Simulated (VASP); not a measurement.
# SrTl2 (P6_3/mmc) in VASP: single point with r2SCAN

Aim: the single point of SrTl2 with r2SCAN.

Program: VASP 6.6.1. These are calculated values, not measurements. Logs are shortened: lines on timing, memory, paths and dates and some standing lists are left out, and cuts for length are marked.

**1. The cell of the first run**

Symmetry: P6_3/mmc, No. 194, hexagonal system. Conventional cell: a = 5.126 Å, b = 5.126 Å, c = 8.329 Å, α = 90.00°, β = 90.00°, γ = 120.00°. Within 4.5 Å of Sr (site symmetry -6m2) lie 12 Tl at 3.40 to 3.87 Å and 2 Sr at 4.16 Å. Within 4.0 Å of Tl (site symmetry 3m) lie 4 Tl at 3.07 to 3.34 Å and 6 Sr at 3.40 to 3.87 Å.

**2. Single point, r2SCAN**

Input file POSCAR:

```
SrTl2
1.0
    5.1264625098      0.0000000000      0.0000000000
   -2.5632312549      4.4396467650      0.0000000000
    0.0000000000      0.0000000000      8.3286508817
Sr Tl
2 4
Direct
    0.0000000000      0.0000000000      0.2500000000
    0.0000000000      0.0000000000      0.7500000000
    0.3333333333      0.6666666667      0.4507344961
    0.6666666667      0.3333333333      0.9507344961
    0.3333333333      0.6666666667      0.0492655039
    0.6666666667      0.3333333333      0.5492655039
```

Input file INCAR.step1:

```
SYSTEM = SrTl2
ALGO = Normal
EDIFF = 1E-4
ENCUT = 520
GGA = PE
ISMEAR = -1
LASPH = .True.
LCHARG = .False.
LREAL = .False.
LWAVE = .True.
NBANDS = 45
NELM = 100
PREC = Accurate
SIGMA = 0.1
```

Input file INCAR.step2:

```
SYSTEM = SrTl2
ALGO = Normal
EDIFF = 1E-6
ENCUT = 520
ISIF = 2
ISMEAR = -1
ISTART = 1
LASPH = .True.
LCHARG = .True.
LELF = .True.
LMIXTAU = .True.
LREAL = .False.
LVHAR = .True.
LWAVE = .False.
METAGGA = R2SCAN
NBANDS = 45
NELM = 100
PREC = Accurate
SIGMA = 0.1
```

Input file KPOINTS:

```
k-points
0
Gamma
  7 7 4
  0 0 0
```

Potentials or basis: VASP PAW PBE potentials, release 64 (Sr_sv, Tl_d).

On the command line:

```bash
$ cat potpaw_PBE.64/Sr_sv/POTCAR potpaw_PBE.64/Tl_d/POTCAR > POTCAR
$ cp INCAR.step1 INCAR
$ mpirun -np 1 vasp_std > vasp.out
$ cp INCAR.step2 INCAR
$ mpirun -np 1 vasp_std > vasp.out
```

OUTCAR:

```text
SYSTEM = SrTl2
   EDIFF = 1E-6
   ENCUT = 520
   ISIF = 2
   ISMEAR = -1
   ISTART = 1
   LASPH = .True.
   LREAL = .False.
   METAGGA = R2SCAN
   NELM = 100
   PREC = Accurate

 ion  position               nearest neighbor table
   1  0.000  0.000  0.250-   3 3.40   5 3.40   3 3.40   5 3.40   3 3.40   5 3.40   4 3.87   6 3.87
                             4 3.87   6 3.87   4 3.87   6 3.87   2 4.16   2 4.16
   2  0.000  0.000  0.750-   4 3.40   6 3.40   4 3.40   6 3.40   4 3.40   6 3.40   5 3.87   3 3.87
                             3 3.87   5 3.87   3 3.87   5 3.87   1 4.16   1 4.16
   3  0.333  0.667  0.451-   6 3.07   6 3.07   6 3.07   5 3.34   1 3.40   1 3.40   1 3.40   2 3.87
                             2 3.87   2 3.87
   4  0.667  0.333  0.951-   5 3.07   5 3.07   5 3.07   6 3.34   2 3.40   2 3.40   2 3.40   1 3.87
                             1 3.87   1 3.87
   5  0.333  0.667  0.049-   4 3.07   4 3.07   4 3.07   3 3.34   1 3.40   1 3.40   1 3.40   2 3.87
                             2 3.87   2 3.87
   6  0.667  0.333  0.549-   3 3.07   3 3.07   3 3.07   4 3.34   2 3.40   2 3.40   2 3.40   1 3.87
                             1 3.87   1 3.87

  LATTYP: Found a hexagonal cell.
 ALAT       =     5.1264625098
 C/A-ratio  =     1.6246389915

  Lattice vectors:

 A1 = (   5.1264625098,   0.0000000000,   0.0000000000)
 A2 = (  -2.5632312549,   4.4396467650,   0.0000000000)
 A3 = (   0.0000000000,   0.0000000000,   8.3286508817)

Analysis of symmetry for initial positions (statically):
=====================================================================
 Subroutine PRICEL returns:
 Original cell was already a primitive cell.

 Routine SETGRP: Setting up the symmetry group for a
 hexagonal supercell.

 Subroutine GETGRP returns: Found 24 space group operations
 (whereof 12 operations were pure point group operations)
 out of a pool of 24 trial point group operations.

The static configuration has the point symmetry D_3d.
 The point group associated with its full space group is D_6h.

Analysis of symmetry for dynamics (positions and initial velocities):
=====================================================================
 Subroutine PRICEL returns:
 Original cell was already a primitive cell.

 Routine SETGRP: Setting up the symmetry group for a
 hexagonal supercell.

 Subroutine GETGRP returns: Found 24 space group operations
 (whereof 12 operations were pure point group operations)
 out of a pool of 24 trial point group operations.

The dynamic configuration has the point symmetry D_3d.
 The point group associated with its full space group is D_6h.

 Subroutine INISYM returns: Found 24 space group operations
 (whereof 12 operations are pure point group operations),
 and found     1 'primitive' translations

----------------------------------------------------------------------------------------

                                     Primitive cell

  volume of cell :     189.5575

  direct lattice vectors                    reciprocal lattice vectors
     5.126462510  0.000000000  0.000000000     0.195066286  0.112621572  0.000000000
    -2.563231255  4.439646765  0.000000000     0.000000000  0.225243145  0.000000000
     0.000000000  0.000000000  8.328650882     0.000000000  0.000000000  0.120067465

  length of vectors
     5.126462510  5.126462510  8.328650882     0.225243145  0.225243145  0.120067465

  position of ions in fractional coordinates (direct lattice)
     0.000000000  0.000000000  0.250000000
     0.000000000  0.000000000  0.750000000
     0.333333333  0.666666667  0.450734496
     0.666666667  0.333333333  0.950734496
     0.333333333  0.666666667  0.049265504
     0.666666667  0.333333333  0.549265504

  ion indices of the primitive-cell ions
   primitive index   ion index
                 1           1
                 2           2
                 3           3
                 4           4
                 5           5
                 6           6

----------------------------------------------------------------------------------------

 KPOINTS: k-points

Automatic generation of k-mesh.
 Grid dimensions read from file:
 generate k-points for:    7    7    4

 Generating k-lattice:

  Cartesian coordinates                     Fractional coordinates (reciprocal lattice)
     0.027866612  0.016088796  0.000000000     0.142857143  0.000000000  0.000000000
     0.000000000  0.032177592  0.000000000     0.000000000  0.142857143  0.000000000
     0.000000000  0.000000000  0.030016866     0.000000000  0.000000000  0.250000000

  Length of vectors
     0.032177592  0.032177592  0.030016866

  Shift w.r.t. Gamma in fractional coordinates (k-lattice)
     0.000000000  0.000000000  0.000000000

 Subroutine IBZKPT returns following result:
 ===========================================

 Found     24 irreducible k-points:

 Following reciprocal coordinates:
            Coordinates               Weight
  0.000000  0.000000  0.000000      1.000000
  0.142857  0.000000  0.000000      6.000000
  0.285714 -0.000000  0.000000      6.000000
  0.428571 -0.000000  0.000000      6.000000
  0.142857  0.142857  0.000000      6.000000
  0.285714  0.142857  0.000000     12.000000
[... 16 lines left out ...]
  0.428571  0.142857  0.500000      6.000000
  0.285714  0.285714  0.500000      6.000000
   k-points           NKPTS =     24   k-points in BZ     NKDIM =     24   number of bands    NBANDS=     45
   number of dos      NEDOS =    301   number of ions     NIONS =      6
   total plane-waves  NPLWV = 102400
   dimension x,y,z NGX =    40 NGY =   40 NGZ =   64
   dimension x,y,z NGXF=    80 NGYF=   80 NGZF=  128
   ions per type =               2   4
   NGX,Y,Z   is equivalent  to a cutoff of  12.97, 12.97, 12.77 a.u.
   NGXF,Y,Z  is equivalent  to a cutoff of  25.94, 25.94, 25.55 a.u.
 SYSTEM =  SrTl2
   PREC   = accura    normal or accurate (medium, high low for compatibility)
   ISTART =      1    job   : 0-new  1-cont  2-samecut
   ICHARG =      0    charge: 1-file 2-atom 10-const
   ISPIN  =      1    spin polarized calculation?
   LNONCOLLINEAR =      F non collinear calculations
   LSORBIT =      F    spin-orbit coupling
   LASPH  =      T    aspherical Exc in radial PAW
   ENCUT  =  520.0 eV  38.22 Ry    6.18 a.u.   9.53  9.53 15.49*2*pi/ulx,y,z
   NELM   =    100;   NELMIN=  2; NELMDL=  0     # of ELM steps
   EDIFF  = 0.1E-05   stopping-criterion for ELM
   LREAL  =      F    real-space projection
   EDIFFG = 0.1E-04   stopping-criterion for IOM
   NSW    =      0    number of steps for IOM
   IBRION =     -1    ionic relax: 0-MD 1-quasi-New 2-CG
   NFREE  =      0    steps in history (QN), initial steepest desc. (CG)
   ISIF   =      2    stress and relaxation
   ISYM   =      2    0-nonsym 1-usesym 2-fastsym
   POTIM  = 0.5000    time-step for ionic-motion
   TEBEG  =    0.0;   TEEND  =   0.0 temperature during run
   PSTRESS=    0.0 pullay stress
   NELECT =      72.0000    total number of electrons
   NUPDOWN=      -1.0000    fix difference up-down
   EMIN   =  10.00;   EMAX   =-10.00  energy-range for DOS
   EFERMI =   0.00;   METHOD = LEGACY
   ISMEAR =    -1;   SIGMA  =   0.10  broadening in eV -4-tet -1-fermi 0-gaus
   EFERMI_NEDOS =   21; number of points for ismear=-14 and -15
   IALGO  =     38    algorithm
   IMIX   =      4    mixing-type and parameters
     AMIX     =   0.40;   BMIX     =  1.00
     AMIX_MAG =   1.60;   BMIX_MAG =  1.00
  volume/ion in A,a.u.               =      31.59       213.20
  Fermi-wavevector in a.u.,A,eV,Ry     =   1.185601  2.240462 19.125039  1.405651
  Thomas-Fermi vector in A             =   2.321792
   LORBIT       =      0    0 simple, 1 ext, 2 COOP (PROOUT), +10 PAW based schemes
   METAGGA = R2SCAN    functional components
   LHFCALC =     F    Hartree Fock is set to
   AEXX    =    0.0000 exact exchange contribution
   IVDW    =     0    specifies the selected vdW correction
   LEPSILON=     F    determine dielectric tensor
   LRPA    =     F    only Hartree local field effects (RPA)
 non-spin polarized calculation
  energy-cutoff  :      520.00
  volume of cell :      189.56
 maximum number of plane-waves:      5191
 NGX is ok and might be reduce to    40
   NGX = 19   NGY = 19   NGZ = 31

 number of electron      72.0000011 magnetization

 Free energy of the ion-electron system (eV)
  ---------------------------------------------------
  ext. energy  EPLUGINS =         0.00000000
  ---------------------------------------------------
  free energy    TOTEN  =      -245.62570219 eV

  energy without entropy =     -245.57734965  energy(sigma->0) =     -245.60152592

 E-fermi :   5.1910     XC(G=0): -10.0925

 val. band max:        5.1873296219   @ k =   0.2857  -0.0000   0.2500
 cond. band min:       5.2202035383   @ k =   0.1429   0.0000   0.0000
 fundamental gap:      0.0328739164
 Fermi energy:         5.1909757582

 k-point     1 :       0.0000    0.0000    0.0000
  band No.  band energies     occupation
      1     -32.4616      2.00000
      2     -32.4546      2.00000
      3     -13.9783      2.00000
      4     -13.8650      2.00000
      5     -13.8650      2.00000
      6     -13.8479      2.00000
[... 37 lines left out ...]
     44       7.8287      0.00000
     45       8.8857      0.00000

 k-point     2 :       0.1429    0.0000    0.0000
  band No.  band energies     occupation
      1     -32.4614      2.00000
      2     -32.4545      2.00000
      3     -13.9758      2.00000
      4     -13.8719      2.00000
      5     -13.8659      2.00000
      6     -13.8524      2.00000
[... 37 lines left out ...]
     44       8.1994      0.00000
     45       8.8520      0.00000

 k-point     3 :       0.2857   -0.0000    0.0000
  band No.  band energies     occupation
      1     -32.4610      2.00000
      2     -32.4542      2.00000
      3     -13.9703      2.00000
      4     -13.8868      2.00000
      5     -13.8678      2.00000
      6     -13.8628      2.00000
[... 997 lines left out ...]
     44       8.7767      0.00000
     45       9.7345      0.00000

 k-point    24 :       0.2857    0.2857    0.5000
  band No.  band energies     occupation
      1     -32.4572      2.00000
      2     -32.4572      2.00000
      3     -13.8952      2.00000
      4     -13.8952      2.00000
      5     -13.8804      2.00000
      6     -13.8804      2.00000
[... 37 lines left out ...]
     44       8.6170      0.00000
     45       9.6294      0.00000

------------------------ aborting loop because EDIFF is reached ----------------------------------------

  FORCE on cell =-STRESS in cart. coord.  units (eV):
  Direction    XX          YY          ZZ          XY          YZ          ZX
  --------------------------------------------------------------------------------------
  -------------------------------------------------------------------------------------
  Total       -0.0223795     -0.0223795      0.0430237      0.0000000     -0.0000000      0.0000000
  in kB       -0.1891563     -0.1891563      0.3636452      0.0000000     -0.0000000      0.0000000
  external PRESSURE =      -0.0048892 kB  Pullay stress =       0.0000000 kB

 VOLUME and BASIS-vectors are now :
 -----------------------------------------------------------------------------
  energy-cutoff  :      520.00
  volume of cell :      189.56
      direct lattice vectors                 reciprocal lattice vectors
     5.126462510  0.000000000  0.000000000     0.195066286  0.112621572  0.000000000
    -2.563231255  4.439646765  0.000000000     0.000000000  0.225243145  0.000000000
     0.000000000  0.000000000  8.328650882     0.000000000  0.000000000  0.120067465

 POSITION                                       TOTAL-FORCE (eV/Angst)
 -----------------------------------------------------------------------------------
      0.00000      0.00000      2.08216         0.000000      0.000000     -0.000000
      0.00000      0.00000      6.24649        -0.000000      0.000000      0.000000
     -0.00000      2.95976      3.75401         0.000000     -0.000000      0.009406
      2.56323      1.47988      7.91834        -0.000000      0.000000      0.009406
     -0.00000      2.95976      0.41032         0.000000     -0.000000     -0.009406
      2.56323      1.47988      4.57464        -0.000000      0.000000     -0.009406
 -----------------------------------------------------------------------------------
    total drift:                                0.000000     -0.000000      0.000000

  FREE ENERGIE OF THE ION-ELECTRON SYSTEM (eV)
  ---------------------------------------------------
  free  energy   TOTEN  =      -245.6257021915 eV

  energy  without entropy=     -245.5773496482  energy(sigma->0) =     -245.60152592
```

Run time: 17 min. Hardware: 1 thread of Oxide Virtual Turin-like, shared host; peak memory 0.41 GiB.

What came out:

| Property | Result |
| --- | --- |
| Free energy | -245.6257 eV |
| Pressure | 0.0 GPa |
| Largest force | 0.009 eV/Å |
| Band gap on the k mesh | zero (bands 36 and 37 overlap by 0.85 eV) |

Forces on the atoms (eV/Å):
```
Sr   0.000  0.000  0.000
Sr   0.000  0.000  0.000
Tl   0.000  0.000  0.009
Tl   0.000  0.000  0.009
Tl   0.000  0.000 -0.009
Tl   0.000  0.000 -0.009
```

Caveat: the PAW data sets were made with another functional, which shifts forces and pressure a little; spin-orbit coupling is left out, which moves the levels of the heavy elements.
